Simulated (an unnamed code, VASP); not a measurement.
# GaCo: VASP beside the unnamed code

Wanted: the spread between two codes on one cell, functional and k mesh. The cell is taken from a series of runs on this material, whose earlier steps may have relaxed, scaled, displaced or heated it; both programs get it as it stands.

Calculated with the unnamed code; plane waves, with VASP 6.6.1 beside it; PBEsol.

## Step 1: Starting point

Symmetry: Pm-3m, No. 221, cubic system. Conventional cell: a = 2.811 Å, b = 2.811 Å, c = 2.811 Å, α = 90.00°, β = 90.00°, γ = 90.00°. Nearest to Ga lie 8 Co at 2.43 Å. Nearest to Co lie 8 Ga at 2.43 Å. Farther neighbours are not listed.

## Step 2: VASP: single point, PBEsol, pair 1

With cell and atoms fixed, the geometry can't cause a difference; cores, projectors, grids and the points listed under the comparison can.

Lines of VASP's logs that name or quote its potential files are left out.

File INCAR:

```
SYSTEM = GaCo
PREC = Accurate
ENCUT = 600
EDIFF = 1E-06
NELM = 120
ISMEAR = 1
SIGMA = 0.2
LREAL = .FALSE.
ALGO = Normal
GGA = PS
NBANDS = 17
LASPH = .TRUE.
LORBIT = 11
LWAVE = .FALSE.
LCHARG = .FALSE.
ISIF = 2
GGA_COMPAT = .FALSE.
KPAR = 2
```

File POSCAR:

```
GaCo
1.0
    2.8111324738      0.0000000000      0.0000000000
    0.0000000000      2.8111324738      0.0000000000
    0.0000000000      0.0000000000      2.8111324738
Ga Co
1 1
Direct
    0.5000000000      0.5000000000      0.5000000000
    0.0000000000      0.0000000000      0.0000000000
```

File KPOINTS:

```
Automatic mesh
0
Gamma
16 16 16
0 0 0
```

PAW data sets: Ga_d and Co (PBE family, release 64).

Started as:

```bash
> mpirun -np 2 vasp_std
```

Numbers of over 12 decimals in the logs are rounded to 6 here.

Output:

```text
[banner, memory and clock lines left out]
running    2 mpi-ranks, on    1 nodes
 distrk:  each k-point on    1 cores,    2 groups
 distr:  one band on    1 cores,    1 groups

 POSCAR found type information on POSCAR GaCo
 POSCAR found :  2 types and       2 ions
|                                                                             |
|               ----> ADVICE to this user running VASP <----                  |
|                                                                             |
|     You enforced a specific xc type in the INCAR file but a different       |
|     [... a line on the potential file left out ...]
|     I HOPE YOU KNOW WHAT YOU ARE DOING!                                     |
|                                                                             |

 LDA part: xc-table for (Slater+PW92), standard interpolation
 POSCAR, INCAR and KPOINTS ok, starting setup
 FFT: planning ... GRIDC
 FFT: planning ... GRID_SOFT
 FFT: planning ... GRID
 WAVECAR not read
 entering main loop
       N       E                     dE             d eps       ncg     rms          rms(c)
DAV:   1     0.101943110658E+03    0.10194E+03   -0.11603E+04  6146   0.257E+03
DAV:   2    -0.732340448156E+01   -0.10927E+03   -0.10546E+03  5734   0.343E+02
DAV:   3    -0.128862513073E+02   -0.55628E+01   -0.55248E+01  6430   0.797E+01
DAV:   4    -0.129703603690E+02   -0.84109E-01   -0.83997E-01  6956   0.917E+00
DAV:   5    -0.129731847541E+02   -0.28244E-02   -0.28242E-02  7307   0.151E+00    0.110E+01
DAV:   6    -0.138280692639E+02   -0.85488E+00   -0.22346E+01  6052   0.609E+01    0.111E+01
DAV:   7    -0.118058116413E+02    0.20223E+01   -0.86021E+00  5800   0.454E+01    0.199E+00
DAV:   8    -0.117653679477E+02    0.40444E-01   -0.19815E-01  6995   0.475E+00    0.580E-01
DAV:   9    -0.117586422858E+02    0.67257E-02   -0.11422E-02  7979   0.158E+00    0.107E-01
DAV:  10    -0.117582408501E+02    0.40144E-03   -0.35469E-04  7421   0.258E-01    0.556E-02
DAV:  11    -0.117582319103E+02    0.89398E-05   -0.29466E-05  6908   0.862E-02    0.691E-03
DAV:  12    -0.117582319897E+02   -0.79432E-07   -0.15599E-06  5027   0.186E-02
   1 F= -.11758232E+02 E0= -.11758128E+02  d E =-.313380E-03
```

Hardware: 2 MPI ranks of Intel Xeon Platinum 8259CL at 2.50GHz (Skylake/Cascade Lake), shared host.

Parts of OUTCAR (step 2):

```text
ion  position               nearest neighbor table
   1  0.500  0.500  0.500-   2 2.43   2 2.43   2 2.43   2 2.43   2 2.43   2 2.43   2 2.43   2 2.43

  LATTYP: Found a simple cubic cell.
 ALAT       =     2.8111324738

 Subroutine GETGRP returns: Found 48 space group operations
 (whereof 48 operations were pure point group operations)

The static configuration has the point symmetry O_h .

 Found    165 irreducible k-points:

   k-points           NKPTS =    165   k-points in BZ     NKDIM =    165   number of bands    NBANDS=     17

   dimension x,y,z NGX =    24 NGY =   24 NGZ =   24
   dimension x,y,z NGXF=    48 NGYF=   48 NGZF=   48

   ENCUT  =  600.0 eV  44.10 Ry    6.64 a.u.   5.61  5.61  5.61*2*pi/ulx,y,z

   NELECT =      22.0000    total number of electrons

 k-points in reciprocal lattice and weights: Automatic mesh
   0.00000000  0.00000000  0.00000000       0.000
   0.06250000  0.00000000  0.00000000       0.001
   0.12500000  0.00000000  0.00000000       0.001
   0.18750000  0.00000000  0.00000000       0.001
   0.25000000  0.00000000  0.00000000       0.001
   0.31250000  0.00000000  0.00000000       0.001
   0.37500000  0.00000000  0.00000000       0.001
   0.43750000  0.00000000  0.00000000       0.001
   0.50000000  0.00000000  0.00000000       0.001
[...]
0.50000000  0.50000000  0.43750000       0.001
   0.50000000  0.50000000  0.50000000       0.000

 average (electrostatic) potential at core
       1 -59.6098       2 -77.5530

 E-fermi :  10.6137

 k-point     1 :       0.0000    0.0000    0.0000
  band No.  band energies     occupation
    ...
      7       7.7694      2.00000
      8       7.7694      2.00000
      9       9.8101      2.00000
     10       9.8101      2.00000
     11       9.8101      2.00000
     12      16.0270      0.00000
     13      16.0270      0.00000
     14      16.0270      0.00000
     15      22.1487      0.00000
     16      22.1487      0.00000
    ...

 k-point     2 :       0.0625    0.0000    0.0000
  band No.  band energies     occupation
    ...
      7       7.7571      2.00000
      8       7.7775      2.00000
      9       9.7529      2.00000
     10       9.7529      2.00000
     11       9.8101      2.00000
     12      15.4289      0.00000
     13      16.1700      0.00000
     14      16.1700      0.00000
     15      22.1591      0.00000
     16      22.5916      0.00000
    ...

 k-point     3 :       0.1250    0.0000    0.0000
  band No.  band energies     occupation
    ...
      7       7.6970      2.00000
      8       7.8007      2.00000
      9       9.5989      2.00000
     10       9.5989      2.00000
     11       9.8099      2.00000
     12      14.1491     -0.00000
     13      16.5815      0.00000
     14      16.5815      0.00000
     15      22.1901      0.00000
     16      23.1636      0.00000
    ...

  Total        0.9271977      0.9271977      0.9271977     -0.0000000      0.0000000     -0.0000000
  in kB       66.8711784     66.8711784     66.8711784     -0.0000000      0.0000000     -0.0000000
  external PRESSURE =      66.8711784 kB  Pullay stress =       0.0000000 kB

  energy-cutoff  :      600.00
  volume of cell :       22.21
      direct lattice vectors                 reciprocal lattice vectors
     2.811132474  0.000000000  0.000000000     0.355728522  0.000000000  0.000000000
     0.000000000  2.811132474  0.000000000     0.000000000  0.355728522  0.000000000
     0.000000000  0.000000000  2.811132474     0.000000000  0.000000000  0.355728522

 POSITION                                       TOTAL-FORCE (eV/Angst)
 -----------------------------------------------------------------------------------
      1.40557      1.40557      1.40557         0.000000      0.000000      0.000000
      0.00000      0.00000      0.00000         0.000000      0.000000      0.000000
 -----------------------------------------------------------------------------------
    total drift:                                0.000000      0.000000     -0.000000

  FREE ENERGIE OF THE ION-ELECTRON SYSTEM (eV)
  ---------------------------------------------------
  free  energy   TOTEN  =       -11.7582319897 eV

  energy  without entropy=      -11.7579186097  energy(sigma->0) =      -11.75812753

 total charge
# of ion       s       p       d       tot
------------------------------------------
    1        0.859   0.964  10.082  11.905
    2        0.412   0.513   7.567   8.493
--------------------------------------------------
tot          1.271   1.477  17.649  20.398

[... 3 further parts left out ...]
```

This run has no spin polarisation, so a moment on Co, if there is one, isn't seen.

## Step 3: unnamed code: single point, PBEsol, pair 1

The unnamed code runs on its PAW soft_1 files.

The same cell, functional, mesh and smearing now go to the unnamed code, which takes its cutoff from its data sets.

File input.yaml:

```yaml
crystal:
  lattice:
    - [2.8111324738, 0.0, 0.0]
    - [0.0, 2.8111324738, 0.0]
    - [0.0, 0.0, 2.8111324738]
  atoms:
    - { symbol: Ga, position: [0.5, 0.5, 0.5] }
    - { symbol: Co, position: [0.0, 0.0, 0.0] }
kpoints:
  mp_grid: { grid: [16, 16, 16] }
hamiltonian:
  xc: pbesol
  pseudopotentials: { kind: paw, paw: { folder: soft_1 }, xc_functional: pbe }
scf:
  occupations: { method: methfessel_paxton, width: 0.2 }
output:
  forces: true
  stress: true
  eigenvalues: true
```

Started as:

```bash
> dft run input.yaml --threads 4 --pin off --max-ram 10240MiB --backend cpu --events-out ev --progress --plain --runs-dir out
```

Output:

```text
Engine: dft, aarch64-unknown-linux-gnu
Pseudopotentials: kind: paw
Pseudopotential: Ga, paw, valence charge 13, recommended cutoff 420 eV (normal), soft_1/Ga.paw
Pseudopotential: Co, paw, valence charge 17, recommended cutoff 420 eV (normal), soft_1/Co.paw
Functional definition: PBEsol
  exchange = pbesol_x
  correlation = pbesol_c
Crystal: 2 atoms, lattice volume = 22.215 Å³
Basis set: ecut = 420 eV, 461 PW (Γ), exchange–correlation on 40×40×40 points (8 copies of the dense FFT grid, shifted against one another)
Bands: 19, of which v1, the nominal top of the filled ones, is band 15 counted from 1 (14 counted from 0)
Symmetry: 48 space group operations
Space group: Pm-3m (ITA 221), of the structure as read, at distance tolerance 2.8e-5 Å
k-points: 165 of 4096
Non-local potential: Ga, projectors of the file, l = 0: 2, l = 1: 2, l = 2: 3, l = 3: 1
Non-local potential: Co, projectors of the file, l = 0: 3, l = 1: 2, l = 2: 3, l = 3: 1
PAW form: soft (Blöchl's): semilocal exchange-correlation on the pseudo side does not see the compensation charge
PAW frozen core: Ga, regenerated for the run's functional, and the local potential with it (the file was generated under x = pbe(κ = 0.804, μ = 0.219515), c = pbe(β = 0.066725))
PAW frozen core: Co, regenerated for the run's functional, and the local potential with it (the file was generated under x = pbe(κ = 0.804, μ = 0.219515), c = pbe(β = 0.066725))
PAW one-centre angular grid: Ga, 590 points (default); XC on 64 Gauss nodes
PAW one-centre angular grid: Co, 590 points (default); XC on 64 Gauss nodes
Initial density: superposition of atomic densities (chi_scale 0.1, normalization cell, long waves kept (reshape's long-wave potential 0.00 eV rms))
Initial wavefunctions: pseudopotential atomic-orbital guess
Functional: x = pbesol(κ = 0.804, μ = 0.123457), c = pbesol(β = 0.046)
SCF iter   1: F=—  HF=-8837.258201 eV  |F-HF|=—  |Δ(HF+E_count)|=         —  Δρ=1.23e-1  dr2=3.00e0  ethr=3.10e-3  ⟨swp⟩=4.9  Hψ=12900  notcnv=0
preconditioner: auto → none  [metal: Δε(μ)=0.010 eV  Ē_g=13.418 eV  σ=0.200 eV  W_gap=0.04  n_scr=6 (ndim 8)  ℏωp=37.0 eV  f_vac=0.000  D(μ)=1.36/eV (n_scr^D=18)  sad-step TF]
SCF iter   2: F=—  HF=-8837.140734 eV  |F-HF|=—  |Δ(HF+E_count)|=   1.17e-1  S|Δr|=    0.00e0  Δρ=1.06e-1  dr2=2.11e0  ethr=3.10e-3  ⟨swp⟩=2.6  Hψ=6006  notcnv=0  defer=10
SCF iter   3: F=—  HF=-8837.025449 eV  |F-HF|=—  |Δ(HF+E_count)|=   1.15e-1  S|Δr|=    0.00e0  Δρ=3.77e-2  dr2=2.38e-1  ethr=3.10e-3  ⟨swp⟩=2.1  Hψ=5604  notcnv=0  defer=10
SCF iter   4: F=—  HF=-8836.851290 eV  |F-HF|=—  |Δ(HF+E_count)|=   1.74e-1  S|Δr|=    0.00e0  Δρ=5.07e-3  dr2=2.61e-3  ethr=7.92e-4  ⟨swp⟩=2.1  Hψ=6829  notcnv=0  defer=10
SCF iter   5: F=—  HF=-8836.852759 eV  |F-HF|=—  |Δ(HF+E_count)|=   1.47e-3  S|Δr|=    0.00e0  Δρ=1.56e-3  dr2=1.93e-4  ethr=8.70e-6  ⟨swp⟩=2.0  Hψ=5605  notcnv=0  defer=10
SCF iter   6: F=—  HF=-8836.852780 eV  |F-HF|=—  |Δ(HF+E_count)|=   2.08e-5  S|Δr|=    0.00e0  Δρ=7.28e-4  dr2=6.99e-5  ethr=6.45e-7  ⟨swp⟩=2.0  Hψ=4987  notcnv=0  defer=10
SCF iter   7: F=—  HF=-8836.852755 eV  |F-HF|=—  |Δ(HF+E_count)|=   2.50e-5  S|Δr|=    0.00e0  Δρ=6.23e-5  dr2=2.89e-7  ethr=2.33e-7  ⟨swp⟩=2.7  Hψ=5181  notcnv=0  defer=10
SCF iter   8: F=-8836.852755 eV  HF=-8836.852755 eV  |F-HF|=1.44e-10  |Δ(HF+E_count)|=   1.97e-8  S|Δr|=    0.00e0  Δρ=2.90e-6  dr2=8.94e-10  ethr=3.33e-10  ⟨swp⟩=6.4  Hψ=16121  notcnv=0
SCF 1 converged in 8 iterations: F = -8836.852755 eV  dr2 = 8.94e-10
  greatest PAW one-centre occupation: 1.001 electrons in one spin orbital (limit 2), on the Co atom at site 1 (counted from 0), in its partial waves of l = 1
SCF converged after 8 iterations
Stability not checked: this state was not tested for a lower state beside it, because cold or Methfessel-Paxton smearing, or corrected tetrahedra, fill the levels in a way that the test cannot read (fill_not_monotonic; see scf.lower_state_search)
Free energy (F): -8836.852755 eV
Harris-Foulkes:  -8836.852755 eV  (|F-HF|=1.44e-10)
Internal energy: -8836.852488 eV  (E = F + TS)
E sigma→0 (E₀):  -8836.852688 eV
Entropy (-TS):   -0.000267 eV (-0.133 meV/atom)
Fermi energy:    18.231814 eV
Step filling:    the computed levels leave a gap of 0.0197 eV = 0.1 smearing widths at the electron count; against every level under it full and every level over it empty, smearing changes F+E_penalty+E_count by +0.287 meV and its σ→0 estimate by +0.353 meV
--- Per-component energies (eV) ---
  E_band       = -179.898593
  E_kinetic    = 412.893673
  E_local      = -3629.759234  (includes V_loc(G=0)·N_el)
  E_nonlocal   = 351.381132
  E_hartree    = 1919.869549
  E_xc         = -157.239255
  E_vxc        = -178.145358  (∫ρ·V_xc dr)
  E_paw        = -3499.012859  (= ΣΔE_a)
  E_vpaw       = -976.006988  (= ΣTr[D̂ρ^β])
  E_aug_tail   = -0.000302  (compensation charges beyond the density's cutoff)
  E_ewald      = -4236.036591
  E_core_change = 1.051399  (= ΣΔE_core)
  E_smearing   = -0.000267  (= −TS)
  E_closure    = -0.000000  (closes the sum)
  Σ components = -8836.852755   (vs F -8836.852755, Δ=0.00e0)
--- Forces (eV/Å), atoms counted from 1 ---
  atom   1  Ga     0.00000000    -0.00000000    -0.00000000
  atom   2  Co    -0.00000000     0.00000000     0.00000000
  max |Σ_I F_I| component: 2.63e-30 eV/Å
--- Stress (GPa, compression-positive) ---
        6.562924      -0.000000       0.000000
       -0.000000       6.562924      -0.000000
        0.000000       0.000000       6.562924
  P = ⅓ Tr σ = 6.5629 GPa (65.629 kbar)
--- Band table (eV; the first three rows and the last of 165) ---
  k-point 0: bands = [... 11 lower, 15.3719, 17.4279, 17.4279, 17.4279, 23.6236, 23.6236, 23.6236, 29.6790]
  k-point 1: bands = [... 11 lower, 15.3800, 17.3701, 17.3701, 17.4278, 23.0265, 23.7674, 23.7674, 29.6883]
  k-point 2: bands = [... 11 lower, 15.4031, 17.2146, 17.2146, 17.4276, 21.7494, 24.1801, 24.1801, 29.7163]
  k-point 164: bands = [... 11 lower, 13.7098, 17.9871, 17.9871, 19.3018, 22.1677, 22.1677, 22.1677, 23.3434]
```

It took 1.5 s on 4 threads of Arm Neoverse V1, shared host; peak memory 0.36 GiB.

The run ends at a pressure of 6.56 GPa.

## Step 4: Differences

Known differences besides the potentials themselves: the data sets hold 30 valence electrons in the unnamed code (on its PAW soft_1 files) and 22 in VASP; the cutoff is 420 eV in the unnamed code and 600 eV in VASP; the unnamed code makes its cores anew for this functional, VASP keeps those of its PBE data sets. Total energies have different zeros and are not compared.

Both answers:

```csv
quantity,unnamed code,VASP,difference
pressure (GPa),6.56,6.69,-0.12
```

## Step 5: VASP: single point, PBEsol, pair 2

With cell and atoms fixed, the geometry can't cause a difference; cores, projectors, grids and the points listed under the comparison can. The cell compared in this pair holds 23.59 Å³, against 22.21 Å³ for the pair before.

INCAR is that of step 2.

File POSCAR:

```
GaCo
1.0
    2.8679383336      0.0000000000      0.0000000000
    0.0000000000      2.8679383336      0.0000000000
    0.0000000000      0.0000000000      2.8679383336
Ga Co
1 1
Direct
    0.5000000000      0.5000000000      0.5000000000
    0.0000000000      0.0000000000      0.0000000000
```

KPOINTS is that of step 2.

Started as:

```bash
> mpirun -np 2 vasp_std
```

Output:

```text
[banner, memory and clock lines left out]
running    2 mpi-ranks, on    1 nodes
[...]
[... a notice as in an earlier step ...]

 LDA part: xc-table for (Slater+PW92), standard interpolation
 POSCAR, INCAR and KPOINTS ok, starting setup
[...]
entering main loop
       N       E                     dE             d eps       ncg     rms          rms(c)
DAV:   1     0.102704934706E+03    0.10270E+03   -0.11620E+04  6114   0.254E+03
DAV:   2    -0.716969807132E+01   -0.10987E+03   -0.10623E+03  5750   0.342E+02
DAV:   3    -0.129099340531E+02   -0.57402E+01   -0.56947E+01  6248   0.803E+01
DAV:   4    -0.130006868233E+02   -0.90753E-01   -0.90685E-01  7219   0.951E+00
[...]
DAV:  10    -0.117612603501E+02    0.45650E-03   -0.42280E-04  7697   0.277E-01    0.583E-02
DAV:  11    -0.117612491642E+02    0.11186E-04   -0.27088E-05  6952   0.795E-02    0.911E-03
DAV:  12    -0.117612493296E+02   -0.16532E-06   -0.14092E-06  5207   0.173E-02
   1 F= -.11761249E+02 E0= -.11760999E+02  d E =-.749691E-03
```

Hardware: 2 MPI ranks of Intel Xeon Platinum 8259CL at 2.50GHz (Skylake/Cascade Lake), shared host.

Parts of OUTCAR (step 5):

```text
  Total       -0.8026005     -0.8026005     -0.8026005     -0.0000000     -0.0000000      0.0000000
  in kB      -54.5130638    -54.5130638    -54.5130638     -0.0000000     -0.0000000      0.0000000
  external PRESSURE =     -54.5130638 kB  Pullay stress =       0.0000000 kB

 POSITION                                       TOTAL-FORCE (eV/Angst)
 -----------------------------------------------------------------------------------
      1.43397      1.43397      1.43397         0.000000      0.000000      0.000000
      0.00000      0.00000      0.00000         0.000000      0.000000      0.000000
 -----------------------------------------------------------------------------------
    total drift:                                0.000000      0.000000     -0.000000

  FREE ENERGIE OF THE ION-ELECTRON SYSTEM (eV)
  ---------------------------------------------------
  free  energy   TOTEN  =       -11.7612493296 eV

  energy  without entropy=      -11.7604996381  energy(sigma->0) =      -11.76099943

[... 1 part as in an earlier step ...]

[... 2 further parts left out ...]
[key lines of the parts left out:]
E-fermi :   9.7582
```

The run ends at a pressure of -5.45 GPa.

## Step 6: unnamed code: single point, PBEsol, pair 2

The same cell, functional, mesh and smearing now go to the unnamed code, which takes its cutoff from its data sets.

The cell is taken from a series of runs on this material, whose earlier steps may have relaxed, scaled, displaced or heated it; both programs get it as it stands.

input.yaml, the sections that differ from step 3:

```yaml
crystal:
  lattice:
    - [2.8679383336, 0.0, 0.0]
    - [0.0, 2.8679383336, 0.0]
    - [0.0, 0.0, 2.8679383336]
  atoms:
    - { symbol: Ga, position: [0.5, 0.5, 0.5] }
    - { symbol: Co, position: [0.0, 0.0, 0.0] }
output:
  forces: true
  stress: true
  eigenvalues: true
  write_density: true
  write_potential: true
  elf: true
  volumetric_format: npy
# kpoints, hamiltonian, scf: as in step 3
```

Started as:

```bash
> dft run input.yaml --threads 4 --pin off --max-ram 10240MiB --backend cpu --events-out ev --progress --plain --runs-dir out
```

Output:

```text
[...]
Crystal: 2 atoms, lattice volume = 23.589 Å³
Basis set: ecut = 420 eV, 461 PW (Γ), exchange–correlation on 40×40×40 points (8 copies of the dense FFT grid, shifted against one another)
Bands: 19, of which v1, the nominal top of the filled ones, is band 15 counted from 1 (14 counted from 0)
Symmetry: 48 space group operations
[...]
k-points: 165 of 4096
[...]
--- Band table (eV; the first three rows and the last of 165) ---
  k-point 0: bands = [... 11 lower, 14.3240, 16.2095, 16.2095, 16.2095, 22.1249, 22.1249, 22.1249, 27.9997]
  k-point 1: bands = [... 11 lower, 14.3322, 16.1571, 16.1571, 16.2097, 21.5362, 22.2591, 22.2591, 28.0119]
  k-point 2: bands = [... 11 lower, 14.3557, 16.0160, 16.0160, 16.2102, 20.2870, 22.6458, 22.6458, 28.0488]
  k-point 164: bands = [... 11 lower, 12.7696, 16.7216, 16.7216, 17.6265, 20.7633, 20.7633, 20.7633, 21.7835]
[key lines of the parts left out:]
SCF converged after 8 iterations
Free energy (F): -8836.854225 eV
Fermi energy:    16.941045 eV
P = ⅓ Tr σ = -5.5345 GPa (-55.345 kbar)
```

Elapsed: 1.8 s, on 4 threads of Arm Neoverse V1, shared host; peak memory 0.37 GiB.

The run ends at a pressure of -5.53 GPa.

## Step 7: Side by side

What differs besides the data sets and the points named for the pairs above, as far as they apply: the data sets hold 30 valence electrons in the unnamed code (on its PAW soft_1 files) and 22 in VASP. Total energies have different zeros and are not compared.

The two programs side by side:

```csv
quantity,unnamed code,VASP,difference
pressure (GPa),-5.53,-5.45,-0.08
```

(Continued in part 2 of 2.)

[Lines on the potential files, build, host, timing and source positions are cut from VASP's logs without a mark.]

[Logs are printed without paths, hosts, clocks, repeated set-up lines and the standing remarks that a program may print on its own settings, such as how far it seeks lower states.]

[Hosts, paths, dates, database ids (printed as entryN), source tags and the programs' standing remarks are cut or masked in the printed files.]

[VASP runs that did not converge can be left out without a line of their own.]
